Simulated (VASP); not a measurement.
# ScSi2 (P6/mmm) in VASP: a series of runs, part 2 of 2

VASP 6.6.1.

## 4. Single point, PBEsol

Input file INCAR:

```
SYSTEM = ScSi2
PREC = Accurate
ENCUT = 520
EDIFF = 1E-7
ISMEAR = 0
SIGMA = 0.02
LREAL = .FALSE.
LASPH = .TRUE.
NELM = 100
ALGO = Fast
ISIF = 2
LWAVE = .FALSE.
LCHARG = .FALSE.
GGA = PS
NBANDS = 16
```

Input file KPOINTS:

```
Automatic mesh
0
G
  8 8 7
  0 0 0
```

Input file POSCAR:

```
ScSi2
3.66
    1.000000000000      0.000000000000      0.000000000000
   -0.500000000000      0.866025403798      0.000000000000
    0.000000000000      0.000000000000      1.057377049180
Sc Si
1 2
Direct
    0.0000000000      0.0000000000      0.0000000000
    0.6666666667      0.3333333333      0.5000000000
    0.3333333333      0.6666666667      0.5000000000
```

Potentials or basis: VASP PAW PBE potentials, release 64 (Sc_sv, Si).

Command:

```
cat potpaw_PBE.64/Sc_sv/POTCAR potpaw_PBE.64/Si/POTCAR > POTCAR
mpirun -np 1 vasp_std > vasp.out
```

OUTCAR:

```text
SYSTEM = ScSi2
   PREC = Accurate
   ENCUT = 520
   EDIFF = 1E-7
   ISMEAR = 0
   LREAL = .FALSE.
   LASPH = .TRUE.
   NELM = 100
   ISIF = 2
   GGA = PS

 ion  position               nearest neighbor table
   1  0.000  0.000  0.000-   2 2.87   3 2.87   2 2.87   3 2.87   2 2.87   2 2.87   3 2.87   3 2.87
                             2 2.87   2 2.87   3 2.87   3 2.87
   2  0.667  0.333  0.500-   3 2.11   3 2.11   3 2.11   1 2.87   1 2.87   1 2.87   1 2.87   1 2.87
                             1 2.87
   3  0.333  0.667  0.500-   2 2.11   2 2.11   2 2.11   1 2.87   1 2.87   1 2.87   1 2.87   1 2.87
                             1 2.87

  LATTYP: Found a hexagonal cell.
 ALAT       =     3.6600000000
 C/A-ratio  =     1.0573770492

  Lattice vectors:

 A1 = (   3.6600000000,   0.0000000000,   0.0000000000)
 A2 = (  -1.8300000000,   3.1696529779,   0.0000000000)
 A3 = (   0.0000000000,   0.0000000000,   3.8700000000)

Analysis of symmetry for initial positions (statically):
=====================================================================
 Subroutine PRICEL returns:
 Original cell was already a primitive cell.

 Routine SETGRP: Setting up the symmetry group for a
 hexagonal supercell.

 Subroutine GETGRP returns: Found 24 space group operations
 (whereof 24 operations were pure point group operations)
 out of a pool of 24 trial point group operations.

The static configuration has the point symmetry D_6h.

Analysis of symmetry for dynamics (positions and initial velocities):
=====================================================================
 Subroutine PRICEL returns:
 Original cell was already a primitive cell.

 Routine SETGRP: Setting up the symmetry group for a
 hexagonal supercell.

 Subroutine GETGRP returns: Found 24 space group operations
 (whereof 24 operations were pure point group operations)
 out of a pool of 24 trial point group operations.

The dynamic configuration has the point symmetry D_6h.

 Subroutine INISYM returns: Found 24 space group operations
 (whereof 24 operations are pure point group operations),
[... 136 lines left out ...]
  Thomas-Fermi vector in A             =   2.364012
   LORBIT       =      0    0 simple, 1 ext, 2 COOP (PROOUT), +10 PAW based schemes
   GGA     = PS    functional components
   LHFCALC =     F    Hartree Fock is set to
   AEXX    =    0.0000 exact exchange contribution
   IVDW    =     0    specifies the selected vdW correction
   LEPSILON=     F    determine dielectric tensor
   LRPA    =     F    only Hartree local field effects (RPA)
 non-spin polarized calculation
 RMM-DIIS sequential band-by-band and
 Gauss-broadening in eV      SIGMA  =   0.02
  energy-cutoff  :      520.00
  volume of cell :       44.90
 maximum number of plane-waves:      1222
 NGX is ok and might be reduce to    28
   NGX = 13   NGY = 13   NGZ = 15

 number of electron      19.0000001 magnetization

 Free energy of the ion-electron system (eV)
  ---------------------------------------------------
  ext. energy  EPLUGINS =         0.00000000
  ---------------------------------------------------
  free energy    TOTEN  =       -18.67336738 eV

  energy without entropy =      -18.67322664  energy(sigma->0) =      -18.67329701

 E-fermi :   9.1380     XC(G=0): -11.3372

 val. band max:        9.1318300409   @ k =   0.3750   0.2500   0.0000
 cond. band min:       9.1897515298   @ k =   0.2500  -0.0000   0.2857
 fundamental gap:      0.0579214888
 Fermi energy:         9.1379973979

 k-point     1 :       0.0000    0.0000    0.0000
  band No.  band energies     occupation
      1     -40.2102      2.00000
      2     -19.0173      2.00000
      3     -18.9321      2.00000
      4     -18.9321      2.00000
      5      -4.7102      2.00000
      6       5.5967      2.00000
[... 737 lines left out ...]
      3     -19.0271      2.00000
      4     -18.9940      2.00000
      5      -1.0930      2.00000
      6      -0.1291      2.00000
[... 8 lines left out ...]
     15      12.4226      0.00000
     16      13.2154      0.00000

------------------------ aborting loop because EDIFF is reached ----------------------------------------

  FORCE on cell =-STRESS in cart. coord.  units (eV):
  Direction    XX          YY          ZZ          XY          YZ          ZX
  --------------------------------------------------------------------------------------
  -------------------------------------------------------------------------------------
  Total        9.5931838      9.5931838     -0.7052767      0.0000000      0.0000000      0.0000000
  in kB      342.3494066    342.3494066    -25.1690210      0.0000000      0.0000000      0.0000000
  external PRESSURE =     219.8432641 kB  Pullay stress =       0.0000000 kB

 VOLUME and BASIS-vectors are now :
 -----------------------------------------------------------------------------
  energy-cutoff  :      520.00
  volume of cell :       44.90
      direct lattice vectors                 reciprocal lattice vectors
     3.660000000  0.000000000  0.000000000     0.273224044  0.157745975  0.000000000
    -1.830000000  3.169652978  0.000000000     0.000000000  0.315491950  0.000000000
     0.000000000  0.000000000  3.870000000     0.000000000  0.000000000  0.258397933

 POSITION                                       TOTAL-FORCE (eV/Angst)
 -----------------------------------------------------------------------------------
      0.00000      0.00000      0.00000         0.000000      0.000000      0.000000
      1.83000      1.05655      1.93500         0.000000     -0.000000      0.000000
     -0.00000      2.11310      1.93500        -0.000000      0.000000      0.000000
 -----------------------------------------------------------------------------------
    total drift:                               -0.000000      0.000000      0.000000

  FREE ENERGIE OF THE ION-ELECTRON SYSTEM (eV)
  ---------------------------------------------------
  free  energy   TOTEN  =       -18.6733673783 eV

  energy  without entropy=      -18.6732266446  energy(sigma->0) =      -18.67329701
```

OSZICAR:

```text
N       E                     dE             d eps       ncg     rms          rms(c)
DAV:   1     0.118646866831E+03    0.11865E+03   -0.81356E+03  1288   0.112E+03
DAV:   2    -0.148038382036E+02   -0.13345E+03   -0.13045E+03  1304   0.328E+02
DAV:   3    -0.208071238265E+02   -0.60033E+01   -0.57279E+01  1992   0.655E+01
DAV:   4    -0.209267278294E+02   -0.11960E+00   -0.11949E+00  1528   0.933E+00
[... 11 lines left out ...]
RMM:  16    -0.186733678353E+02    0.10075E-05   -0.12243E-05  1841   0.294E-02    0.429E-02
RMM:  17    -0.186733678935E+02   -0.58213E-07   -0.22147E-06  1796   0.127E-02    0.271E-02
RMM:  18    -0.186733675910E+02    0.30252E-06   -0.32615E-07  1456   0.707E-03    0.141E-02
RMM:  19    -0.186733673844E+02    0.20659E-06   -0.22152E-07  1370   0.589E-03    0.579E-03
RMM:  20    -0.186733673783E+02    0.60929E-08   -0.21317E-07  1378   0.441E-03
   1 F= -.18673367E+02 E0= -.18673297E+02  d E =-.140734E-03
```

It took 27 s on 1 thread of Intel Xeon Platinum 8559C (Emerald Rapids), shared host; peak memory 0.16 GiB.

What came out:

| Quantity | Value |
| --- | --- |
| Free energy | -18.6734 eV |
| Pressure | 22.0 GPa |
| Band gap on the k mesh | none (metal or under the smearing width) |

Stress tensor (GPa, compression positive):
```
34.23  0.00  0.00
 0.00 34.23  0.00
 0.00  0.00 -2.52
```

Levels at points of the mesh, in eV from the Fermi level:
```
           k point  band 7  band 8  band 9  band 10  band 11  band 12
(0.00, 0.00, 0.00)   -3.44   -3.44   -2.11     1.07     1.07     1.20
(0.50, 0.00, 0.00)   -4.49   -3.22   -2.78     0.50     0.76     2.26
```

Caveat: so large a pressure means that the cell lies far from this level's equilibrium, or that cutoff or potentials fall short; the potentials were made for another functional, which shifts forces and pressure.

## 5. Single point, PBEsol

Input file run.py:

```python
from ase.calculators.vasp import Vasp
from ase.dft.bandgap import bandgap
from ase.io import read

atoms = read('ScSi2.xyz')
calc = Vasp(
    directory='calc',
    xc='pbesol',
    pp='PBE',
    setups='materialsproject',
    prec='Accurate',
    encut=520,
    ediff=1e-06,
    ismear=0,
    sigma=0.02,
    lreal=False,
    lasph=True,
    nelm=100,
    algo='Normal',
    isif=2,
    lwave=False,
    lcharg=False,
    kpts=[8, 8, 7],
    gamma=True,
    nbands=16,
)
atoms.calc = calc

print('energy (eV):', atoms.get_potential_energy())
print('free energy (eV):', atoms.get_potential_energy(force_consistent=True))
print('forces (eV/A):')
print(atoms.get_forces())
print('stress (eV/A^3, Voigt):', atoms.get_stress())
print('Fermi level (eV):', calc.get_fermi_level())
gap, top, bottom = bandgap(calc)
print('band gap (eV):', gap, 'from (spin, k, band)', top, 'to', bottom)
```

Input file ScSi2.xyz:

```xyz
3
Lattice="3.6600000000 0.0000000000 0.0000000000 -1.8300000000 3.1696529779 0.0000000000 0.0000000000 0.0000000000 3.8700000000" Properties=species:S:1:pos:R:3 pbc="T T T"
Sc     0.0000000000      0.0000000000      0.0000000000
Si     1.8300000002      1.0565509925      1.9350000000
Si    -0.0000000002      2.1131019854      1.9350000000
```

Command:

```
python run.py
```

Run time: 20 s. Hardware: 1 thread of Intel Xeon Platinum 8559C (Emerald Rapids), shared host; peak memory 0.17 GiB.

It converged, with:

```
Free energy            : -18.6734 eV
Pressure               : 22.0 GPa
Band gap on the k mesh : none (metal or under the smearing width)
```

Stress tensor (GPa, compression positive):
```
34.23  0.00  0.00
 0.00 34.23  0.00
 0.00  0.00 -2.52
```

Levels at points of the mesh, in eV from the Fermi level:
```
           k point  band 7  band 8  band 9  band 10  band 11  band 12
(0.00, 0.00, 0.00)   -3.44   -3.44   -2.11     1.07     1.07     1.20
(0.50, 0.00, 0.00)   -4.49   -3.22   -2.78     0.50     0.76     2.26
```

Caveat: so large a pressure means that the cell lies far from this level's equilibrium, or that cutoff or potentials fall short; the potentials were made for another functional, which shifts forces and pressure.

## 6. Single point, PBE

Input file INCAR:

```
SYSTEM = ScSi2
PREC     = Accurate       ! precision mode
ENCUT    = 520            ! plane-wave cutoff, eV
EDIFF    = 1E-6           ! SCF threshold, eV
ISMEAR   = 0              ! smearing method
SIGMA    = 0.1            ! smearing width, eV
LREAL    = .FALSE.        ! projectors in reciprocal space
LASPH    = .TRUE.         ! aspherical terms in the spheres
NELM     = 100            ! most SCF steps
ALGO     = Fast           ! electronic algorithm
ISIF     = 2              ! what is computed and relaxed
LWAVE    = .FALSE.        ! write WAVECAR
LCHARG   = .FALSE.        ! write CHGCAR
GGA      = PE             ! functional
NBANDS   = 16             ! bands
```

KPOINTS is that of step 4.

Input file POSCAR:

```
ScSi2
1.0
    3.6600000000      0.0000000000      0.0000000000
   -1.8300000000      3.1696529779      0.0000000000
    0.0000000000      0.0000000000      3.8700000000
Sc Si
1 2
Cartesian
    0.0000000000      0.0000000000      0.0000000000
    1.8300000002      1.0565509925      1.9350000000
   -0.0000000002      2.1131019854      1.9350000000
```

Potentials or basis: VASP PAW PBE potentials, release 64 (Sc_sv, Si).

Command:

```
cat potpaw_PBE.64/Sc_sv/POTCAR potpaw_PBE.64/Si/POTCAR > POTCAR
mpirun -np 1 vasp_std > vasp.out
```

Run time: 26 s. Hardware: 1 thread of Intel Xeon Platinum 8559C (Emerald Rapids), shared host; peak memory 0.16 GiB.

The run converged. Its results:

- Free energy: -17.3436 eV
- Pressure: 25.2 GPa
- Band gap on the k mesh: none (metal or under the smearing width)

Stress tensor (GPa, compression positive):
```
37.22  0.00  0.00
 0.00 37.22  0.00
 0.00  0.00  1.12
```

Levels at points of the mesh, in eV from the Fermi level:
```csv
k point,band 5,band 6,band 7,band 8,band 9,band 10,band 11,band 12,band 13,band 14
"(0.00, 0.00, 0.00)",-13.89,-3.58,-3.48,-3.48,-2.09,1.06,1.06,1.17,1.63,1.63
"(0.50, 0.00, 0.00)",-10.95,-9.81,-4.53,-3.24,-2.77,0.47,0.76,2.25,2.46,2.66
```

Caveat: so large a pressure means that the cell lies far from this level's equilibrium, or that cutoff or potentials fall short.

## 7. The runs side by side

| level | cell | k mesh | cutoff (eV) | smearing | cell repeated | mesh quality | gap on the mesh (eV) | pressure (GPa) |
| --- | --- | --- | --- | --- | --- | --- | --- | --- |
| PBE | supercell [4, 4, 4], atoms moved at random, drawn with an rms of 0.05 Å | 1 × 1 × 1 | 450 | gaussian 0.05 eV | 4 × 4 × 4 | coarse | 0.01 | 26.1 |
| PBEsol | as given | 8 × 8 × 7 | 520 | gaussian 0.02 eV | - | not flagged | none | 22.0 |
| PBE | as given | 8 × 8 × 7 | 520 | gaussian 0.1 eV | - | not flagged | none | 25.2 |

Alike in all rows: task single point; potentials or basis VASP PAW PBE potentials, release 64 (Sc_sv, Si); no spin polarisation.

Caveats: some runs use coarse meshes; so large a pressure means that the cell lies far from this level's equilibrium, or that cutoff or potentials fall short; an odd mesh through Γ misses points on the zone boundary, where band edges often lie (some runs); forces of over 1 eV/Å show positions far from the minimum, so gaps and moduli don't describe the material at rest (some runs); the potentials were made for another functional, which shifts forces and pressure (some runs).

Total energies depend on the potentials used, so only differences within one code and one set of settings carry meaning.
